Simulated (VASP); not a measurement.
# VSi15C16 (a cell with a defect) in VASP: relaxation of the atoms with PBE

Aim: the relaxation of the atoms of VSi15C16 (a cell with a defect) with PBE.

Everything below comes from runs of VASP 6.6.1. Logs are shortened: lines on timing, memory, paths and dates and some standing lists are left out, and cuts for length are marked.

## 1. The cell of the first run

The cell holds a defect, 32 atoms: a = 7.586 Å, b = 7.586 Å, c = 7.586 Å, α = 109.47°, β = 109.47°, γ = 109.47°.

## 2. Relaxation of the atoms, PBE

INCAR reads:

```
PREC = Accurate ; ENCUT = 520
EDIFF = 1E-7 ; ISMEAR = -1
SIGMA = 0.01 ; LREAL = Auto
LASPH = T ; NELM = 120
ALGO = Normal ; ISIF = 2
LWAVE = F ; LCHARG = F
GGA = PE ; IBRION = 2
NSW = 100 ; EDIFFG = -0.03
NELECT = 136.0 ; GGA_COMPAT = F
NELMIN = 4
```

KPOINTS reads:

```
Automatic mesh
0
Gamma
  1 1 1
  0.25 0.25 0.25
```

POSCAR reads:

```
VSi15C16
1.0
   -4.3797050000      4.3797050000     -4.3797050000
    4.3797050000      4.3797050000      4.3797050000
    4.3797050000     -4.3797050000     -4.3797050000
Si V C
15 1 16
Direct
    0.0000000000      0.0000000000      0.7500000000
    0.0000000000      0.2500000000      0.5000000000
    0.0000000000      0.5000000000      0.2500000000
    0.0000000000      0.7500000000      0.0000000000
    0.2500000000      0.0000000000      0.5000000000
    0.2500000000      0.5000000000      0.0000000000
    0.2500000000      0.7500000000      0.7500000000
    0.5000000000      0.0000000000      0.2500000000
    0.5000000000      0.2500000000      0.0000000000
    0.5000000000      0.5000000000      0.7500000000
    0.5000000000      0.7500000000      0.5000000000
    0.7500000000      0.0000000000      0.0000000000
    0.7500000000      0.2500000000      0.7500000000
    0.7500000000      0.5000000000      0.5000000000
    0.7500000000      0.7500000000      0.2500000000
    0.2500000000      0.2500000000      0.2500000000
    0.0000000000      0.0000000000      0.0000000000
    0.0000000000      0.2500000000      0.7500000000
    0.0000000000      0.5000000000      0.5000000000
    0.0000000000      0.7500000000      0.2500000000
    0.2500000000      0.0000000000      0.7500000000
    0.2500000000      0.2500000000      0.5000000000
    0.2500000000      0.5000000000      0.2500000000
    0.2500000000      0.7500000000      0.0000000000
    0.5000000000      0.0000000000      0.5000000000
    0.5000000000      0.2500000000      0.2500000000
    0.5000000000      0.5000000000      0.0000000000
    0.5000000000      0.7500000000      0.7500000000
    0.7500000000      0.0000000000      0.2500000000
    0.7500000000      0.2500000000      0.0000000000
    0.7500000000      0.5000000000      0.7500000000
    0.7500000000      0.7500000000      0.5000000000
```

Potentials or basis: VASP PAW PBE potentials, release 64 (Si, V_sv, C).

Command:

```bash
$ cat potpaw_PBE.64/Si/POTCAR potpaw_PBE.64/V_sv/POTCAR potpaw_PBE.64/C/POTCAR > POTCAR
$ mpirun -np 1 vasp_std > vasp.out
```

OUTCAR:

```text
PREC = Accurate
   ENCUT = 520
   EDIFF = 1E-7
   ISMEAR = -1
   LREAL = Auto
   LASPH = T
   NELM = 120
   ISIF = 2
   GGA = PE
   IBRION = 2
   NSW = 100
   EDIFFG = -0.03
   NELECT = 136.0
   NELMIN = 4

 ion  position               nearest neighbor table
   1  0.000  0.000  0.750-  17 1.90  18 1.90  21 1.90  32 1.90   6 3.10   9 3.10  14 3.10  11 3.10
                             5 3.10   2 3.10   7 3.10   4 3.10  15 3.10  12 3.10  13 3.10
   2  0.000  0.250  0.500-  18 1.90  19 1.90  22 1.90  29 1.90   7 3.10  10 3.10  15 3.10   8 3.10
                             5 3.10   6 3.10   1 3.10   3 3.10  12 3.10  13 3.10  14 3.10
   3  0.000  0.500  0.250-  19 1.90  20 1.90  23 1.90  30 1.90   5 3.10  11 3.10  12 3.10   9 3.10
                             2 3.10   6 3.10   7 3.10   4 3.10  13 3.10  14 3.10  15 3.10
   4  0.000  0.750  0.000-  17 1.90  20 1.90  24 1.90  31 1.90   8 3.10  13 3.10  10 3.10  15 3.10
                             3 3.10   5 3.10   6 3.10   7 3.10  14 3.10   1 3.10  12 3.10
   5  0.250  0.000  0.500-  20 1.90  21 1.90  22 1.90  25 1.90  10 3.10  13 3.10   3 3.10  15 3.10
                             7 3.10   8 3.10   9 3.10   1 3.10   4 3.10  11 3.10   2 3.10
   6  0.250  0.500  0.000-  18 1.90  23 1.90  24 1.90  27 1.90   8 3.10  15 3.10   1 3.10  13 3.10
                             7 3.10   3 3.10   9 3.10  10 3.10   2 3.10  11 3.10   4 3.10
   7  0.250  0.750  0.750-  19 1.90  21 1.90  24 1.90  28 1.90   9 3.10  12 3.10   2 3.10  14 3.10
                             4 3.10   5 3.10   6 3.10   8 3.10   1 3.10   3 3.10  10 3.10  11 3.10
   8  0.500  0.000  0.250-  24 1.90  25 1.90  26 1.90  29 1.90   2 3.10  14 3.10   6 3.10   4 3.10
                             9 3.10  11 3.10  12 3.10  13 3.10   7 3.10   5 3.10  15 3.10
   9  0.500  0.250  0.000-  21 1.90  26 1.90  27 1.90  30 1.90   3 3.10  15 3.10   7 3.10   1 3.10
                             8 3.10  10 3.10  12 3.10  13 3.10   5 3.10  14 3.10   6 3.10
  10  0.500  0.500  0.750-  22 1.90  27 1.90  28 1.90  31 1.90   4 3.10  12 3.10   5 3.10   2 3.10
                            15 3.10   7 3.10   9 3.10  11 3.10   6 3.10  13 3.10  14 3.10
  11  0.500  0.750  0.500-  23 1.90  25 1.90  28 1.90  32 1.90   1 3.10  13 3.10   3 3.10  14 3.10
                            15 3.10   7 3.10   8 3.10  10 3.10  12 3.10   6 3.10   5 3.10
[... 8 lines left out ...]
  16  0.250  0.250  0.250-  17 1.90  22 1.90  23 1.90  26 1.90
  17  0.000  0.000  0.000-   1 1.90   4 1.90  12 1.90  16 1.90
  18  0.000  0.250  0.750-   1 1.90   2 1.90   6 1.90  13 1.90
  19  0.000  0.500  0.500-   2 1.90   3 1.90   7 1.90  14 1.90
  20  0.000  0.750  0.250-   3 1.90   4 1.90   5 1.90  15 1.90
  21  0.250  0.000  0.750-   1 1.90   5 1.90   7 1.90   9 1.90
[... 9 lines left out ...]
  31  0.750  0.500  0.750-   4 1.90  10 1.90  13 1.90  14 1.90
  32  0.750  0.750  0.500-   1 1.90  11 1.90  14 1.90  15 1.90

  LATTYP: Found a body centered cubic cell.
 ALAT       =     8.7594100000

  Lattice vectors:

 A1 = (  -4.3797050000,   4.3797050000,  -4.3797050000)
 A2 = (   4.3797050000,   4.3797050000,   4.3797050000)
 A3 = (   4.3797050000,  -4.3797050000,  -4.3797050000)

Analysis of symmetry for initial positions (statically):
=====================================================================
 Subroutine PRICEL returns:
 Original cell was already a primitive cell.

 Routine SETGRP: Setting up the symmetry group for a
 body centered cubic supercell.

 Subroutine GETGRP returns: Found 24 space group operations
 (whereof  6 operations were pure point group operations)
 out of a pool of 48 trial point group operations.

The static configuration has the point symmetry C_3v.
 The point group associated with its full space group is T_d .

Analysis of symmetry for dynamics (positions and initial velocities):
=====================================================================
 Subroutine PRICEL returns:
 Original cell was already a primitive cell.

 Routine SETGRP: Setting up the symmetry group for a
 body centered cubic supercell.

 Subroutine GETGRP returns: Found 24 space group operations
 (whereof  6 operations were pure point group operations)
 out of a pool of 48 trial point group operations.

The dynamic configuration has the point symmetry C_3v.
 The point group associated with its full space group is T_d .

 Subroutine INISYM returns: Found 24 space group operations
 (whereof  6 operations are pure point group operations),
 and found     1 'primitive' translations

----------------------------------------------------------------------------------------

                                     Primitive cell

  volume of cell :     336.0428

  direct lattice vectors                    reciprocal lattice vectors
    -4.379705000  4.379705000 -4.379705000     0.000000000  0.114162940 -0.114162940
     4.379705000  4.379705000  4.379705000     0.114162940  0.114162940  0.000000000
     4.379705000 -4.379705000 -4.379705000     0.114162940  0.000000000 -0.114162940

  length of vectors
     7.585871582  7.585871582  7.585871582     0.161450778  0.161450778  0.161450778

  position of ions in fractional coordinates (direct lattice)
     0.000000000  0.000000000  0.750000000
     0.000000000  0.250000000  0.500000000
     0.000000000  0.500000000  0.250000000
     0.000000000  0.750000000  0.000000000
     0.250000000  0.000000000  0.500000000
     0.250000000  0.500000000  0.000000000
[... 24 lines left out ...]
     0.750000000  0.500000000  0.750000000
     0.750000000  0.750000000  0.500000000

  ion indices of the primitive-cell ions
   primitive index   ion index
                 1           1
                 2           2
                 3           3
                 4           4
                 5           5
                 6           6
[... 24 lines left out ...]
                31          31
                32          32

----------------------------------------------------------------------------------------

 KPOINTS: Automatic mesh

Automatic generation of k-mesh.
 Grid dimensions read from file:
 generate k-points for:    1    1    1

 Generating k-lattice:

  Cartesian coordinates                     Fractional coordinates (reciprocal lattice)
     0.000000000  0.114162940 -0.114162940     1.000000000  0.000000000  0.000000000
     0.114162940  0.114162940  0.000000000     0.000000000  1.000000000  0.000000000
     0.114162940  0.000000000 -0.114162940     0.000000000  0.000000000  1.000000000

  Length of vectors
     0.161450778  0.161450778  0.161450778

  Shift w.r.t. Gamma in fractional coordinates (k-lattice)
     0.250000000  0.250000000  0.250000000

 Subroutine IBZKPT returns following result:
 ===========================================

 Found      1 irreducible k-points:

 Following reciprocal coordinates:
            Coordinates               Weight
  0.250000  0.250000  0.250000      2.000000
   k-points           NKPTS =      1   k-points in BZ     NKDIM =      1   number of bands    NBANDS=     85
   number of dos      NEDOS =    301   number of ions     NIONS =     32
   total plane-waves  NPLWV = 175616
   dimension x,y,z NGX =    56 NGY =   56 NGZ =   56
   dimension x,y,z NGXF=   112 NGYF=  112 NGZF=  112
   ions per type =              15   1  16
   NGX,Y,Z   is equivalent  to a cutoff of  12.27, 12.27, 12.27 a.u.
   NGXF,Y,Z  is equivalent  to a cutoff of  24.55, 24.55, 24.55 a.u.
 SYSTEM =  unknown system
   PREC   = accura    normal or accurate (medium, high low for compatibility)
   ISTART =      0    job   : 0-new  1-cont  2-samecut
   ICHARG =      2    charge: 1-file 2-atom 10-const
   ISPIN  =      1    spin polarized calculation?
   LNONCOLLINEAR =      F non collinear calculations
   LSORBIT =      F    spin-orbit coupling
   LASPH  =      T    aspherical Exc in radial PAW
   ENCUT  =  520.0 eV  38.22 Ry    6.18 a.u.  14.10 14.10 14.10*2*pi/ulx,y,z
   NELM   =    120;   NELMIN=  4; NELMDL= -5     # of ELM steps
   EDIFF  = 0.1E-06   stopping-criterion for ELM
   LREAL  =      T    real-space projection
   EDIFFG = -.3E-01   stopping-criterion for IOM
   NSW    =    100    number of steps for IOM
   IBRION =      2    ionic relax: 0-MD 1-quasi-New 2-CG
   NFREE  =      1    steps in history (QN), initial steepest desc. (CG)
   ISIF   =      2    stress and relaxation
   ISYM   =      2    0-nonsym 1-usesym 2-fastsym
   POTIM  = 0.5000    time-step for ionic-motion
   TEBEG  =    0.0;   TEEND  =   0.0 temperature during run
   PSTRESS=    0.0 pullay stress
   NELECT =     136.0000    total number of electrons
   NUPDOWN=      -1.0000    fix difference up-down
   EMIN   =  10.00;   EMAX   =-10.00  energy-range for DOS
   EFERMI =   0.00;   METHOD = LEGACY
   ISMEAR =    -1;   SIGMA  =   0.01  broadening in eV -4-tet -1-fermi 0-gaus
   EFERMI_NEDOS =   21; number of points for ismear=-14 and -15
   IALGO  =     38    algorithm
   IMIX   =      4    mixing-type and parameters
     AMIX     =   0.40;   BMIX     =  1.00
     AMIX_MAG =   1.60;   BMIX_MAG =  1.00
  volume/ion in A,a.u.               =      10.50        70.87
  Fermi-wavevector in a.u.,A,eV,Ry     =   1.210941  2.288346 19.951282  1.466378
  Thomas-Fermi vector in A             =   2.346472
   LORBIT       =      0    0 simple, 1 ext, 2 COOP (PROOUT), +10 PAW based schemes
   GGA     = PE    functional components
   LHFCALC =     F    Hartree Fock is set to
   AEXX    =    0.0000 exact exchange contribution
   IVDW    =     0    specifies the selected vdW correction
   LEPSILON=     F    determine dielectric tensor
   LRPA    =     F    only Hartree local field effects (RPA)
 conjugate gradient relaxation of ions
 non-spin polarized calculation
  energy-cutoff  :      520.00
  volume of cell :      336.04
 maximum number of plane-waves:      9024
 NGX is ok and might be reduce to    56
   NGX = 29   NGY = 29   NGZ = 29

--------------------------------------- Ionic step        1  -------------------------------------------

 number of electron     135.9999989 magnetization

 Free energy of the ion-electron system (eV)
  ---------------------------------------------------
  ext. energy  EPLUGINS =         0.00000000
  ---------------------------------------------------
  free energy    TOTEN  =      -249.89329698 eV

  energy without entropy =     -249.89329698  energy(sigma->0) =     -249.89329698

------------------------ aborting loop because EDIFF is reached ----------------------------------------

  FORCE on cell =-STRESS in cart. coord.  units (eV):
  Direction    XX          YY          ZZ          XY          YZ          ZX
  --------------------------------------------------------------------------------------
  -------------------------------------------------------------------------------------
  Total       -7.2466630     -7.2466630     -7.2466630      0.0000000     -0.0000000     -0.0000000
  in kB      -34.5504795    -34.5504795    -34.5504795      0.0000000     -0.0000000     -0.0000000
  external PRESSURE =     -34.5504795 kB  Pullay stress =       0.0000000 kB
[... 381 lines left out ...]
  energy  without entropy=     -250.0282782002  energy(sigma->0) =     -250.02827820

--------------------------------------- Ionic step        7  -------------------------------------------

 number of electron     135.9999991 magnetization

 Free energy of the ion-electron system (eV)
  ---------------------------------------------------
  ext. energy  EPLUGINS =         0.00000000
  ---------------------------------------------------
  free energy    TOTEN  =      -250.02882199 eV

  energy without entropy =     -250.02882199  energy(sigma->0) =     -250.02882199

 E-fermi :   7.6769     XC(G=0): -11.3079

 val. band max:        7.3519827924   @ k =   0.2500   0.2500   0.2500
 cond. band min:       9.1933795027   @ k =   0.2500   0.2500   0.2500
 fundamental gap:      1.8413967103
 Fermi energy:         7.6769233114

 k-point     1 :       0.2500    0.2500    0.2500
  band No.  band energies     occupation
      1     -56.2120      2.00000
      2     -30.0999      2.00000
      3     -30.0999      2.00000
      4     -30.0999      2.00000
      5      -6.1205      2.00000
      6      -6.1205      2.00000
[... 72 lines left out ...]
     79      11.7126      0.00000
     80      12.1605      0.00000
 [bands above 80 left out]

------------------------ aborting loop because EDIFF is reached ----------------------------------------

  FORCE on cell =-STRESS in cart. coord.  units (eV):
  Direction    XX          YY          ZZ          XY          YZ          ZX
  --------------------------------------------------------------------------------------
  -------------------------------------------------------------------------------------
  Total       -7.6485589     -7.6485589     -7.6485589      0.0000000      0.0000000      0.0000000
  in kB      -36.4666300    -36.4666300    -36.4666300      0.0000000      0.0000000      0.0000000
  external PRESSURE =     -36.4666300 kB  Pullay stress =       0.0000000 kB
[... 47 lines left out ...]
  FREE ENERGIE OF THE ION-ELECTRON SYSTEM (eV)
  ---------------------------------------------------
  free  energy   TOTEN  =      -250.0288219947 eV

  energy  without entropy=     -250.0288219947  energy(sigma->0) =     -250.02882199

 reached required accuracy - stopping structural energy minimisation
```

Wall time 11 min (1 thread of Oxide Virtual Turin-like, shared host); peak memory 0.43 GiB.

Results:

```
Free energy                  : -250.0288 eV
Energy gained by relaxing    : 4.2 meV/atom
Ionic steps                  : 7
Largest force after relaxing : 0.011 eV/Å
```

Forces on the atoms (eV/Å):
```
Si   0.006  0.005 -0.006
Si  -0.006  0.006  0.005
Si  -0.006 -0.005 -0.006
Si   0.006  0.006 -0.005
Si  -0.005  0.006  0.006
Si  -0.005 -0.006 -0.006
Si   0.000  0.000  0.000
Si   0.006 -0.005  0.006
Si   0.006 -0.006  0.005
Si  -0.006  0.005  0.006
Si  -0.006 -0.006 -0.005
Si   0.005  0.006 -0.006
Si   0.000  0.000  0.000
Si   0.005 -0.006  0.006
Si   0.000  0.000  0.000
V    0.000  0.000  0.000
C    0.003  0.003 -0.003
C   -0.007  0.007  0.001
C    0.001 -0.007  0.007
C   -0.007 -0.001 -0.007
C   -0.001  0.007  0.007
C   -0.003  0.003  0.003
C   -0.003 -0.003 -0.003
C   -0.001 -0.007 -0.007
C   -0.007 -0.007 -0.001
C    0.003 -0.003  0.003
C   -0.007  0.001  0.007
C    0.001  0.007 -0.007
C    0.007 -0.001  0.007
C    0.007 -0.007  0.001
C    0.007  0.007 -0.001
C    0.007  0.001 -0.007
```

Step by step:
| step | energy change (eV) | largest force (eV/Å) | pressure (GPa) |
| --- | --- | --- | --- |
| 1 | 0.0000 | 0.7389 | -3.46 |
| 2 | -0.1163 | 0.2934 | -3.62 |
| 3 | -0.1219 | 0.2188 | -3.62 |
| 4 | -0.1338 | 0.1120 | -3.66 |
| 5 | -0.1350 | 0.0402 | -3.65 |
| 6 | -0.1350 | 0.0441 | -3.65 |
| 7 | -0.1355 | 0.0106 | -3.65 |

Final structure:
```xyz
32
Lattice="-4.3797 4.3797 -4.3797 4.3797 4.3797 4.3797 4.3797 -4.3797 -4.3797" Properties=species:S:1:pos:R:3 pbc="T T T"
Si    3.2724   -3.2667   -3.2724
Si   -1.0825    3.2724   -5.4565
Si   -1.0825    5.4565   -3.2724
Si    3.2724    3.2724    3.2667
Si    5.4565    3.2724    1.0825
Si    5.4565   -1.0825   -3.2724
Si    5.4746    1.0949   -1.0949
Si    3.2724    5.4565    1.0825
Si    3.2724   -1.0825   -5.4565
Si    3.2972    1.1130   -3.2972
Si    3.2972    3.2972   -1.1130
Si   -3.2667    3.2724   -3.2724
Si    1.0949    1.0949   -5.4746
Si    1.1130    3.2972   -3.2972
Si    1.0949    5.4746   -1.0949
V     1.0949    1.0949   -1.0949
C     4.3581    4.3581   -4.3581
C     0.0014    2.1885   -6.5658
C     4.3835    0.0014   -0.0014
C     0.0014    6.5658   -2.1885
C     6.5658    2.1885   -0.0014
C     2.2114   -0.0216   -2.2114
C     2.2114    2.2114    0.0216
C     6.5658    0.0014   -2.1885
C     0.0014    0.0014   -4.3835
C    -0.0216    2.2114   -2.2114
C     0.0014    4.3835   -0.0014
C     4.3835    2.1885   -2.1885
C     2.1885    6.5658   -0.0014
C     2.1885    0.0014   -6.5658
C     2.1885    2.1885   -4.3835
C     2.1885    4.3835   -2.1885
```

Levels at points of the mesh, in eV from the Fermi level:
| k point | band 65 | band 66 | band 67 | band 68 | band 69 | band 70 | band 71 | band 72 |
| --- | --- | --- | --- | --- | --- | --- | --- | --- |
| (0.25, 0.25, 0.25) | -0.44 | -0.32 | -0.32 | -0.32 | 1.52 | 1.52 | 2.78 | 2.78 |

Caveat: the k points lie up to 1.01 Å⁻¹ apart, too coarse for converged energies, forces and pressures; the cell carries a net charge on a neutralising background, which shifts energy and pressure; the cell is charged against a uniform background, so pressure and absolute levels hang on convention.
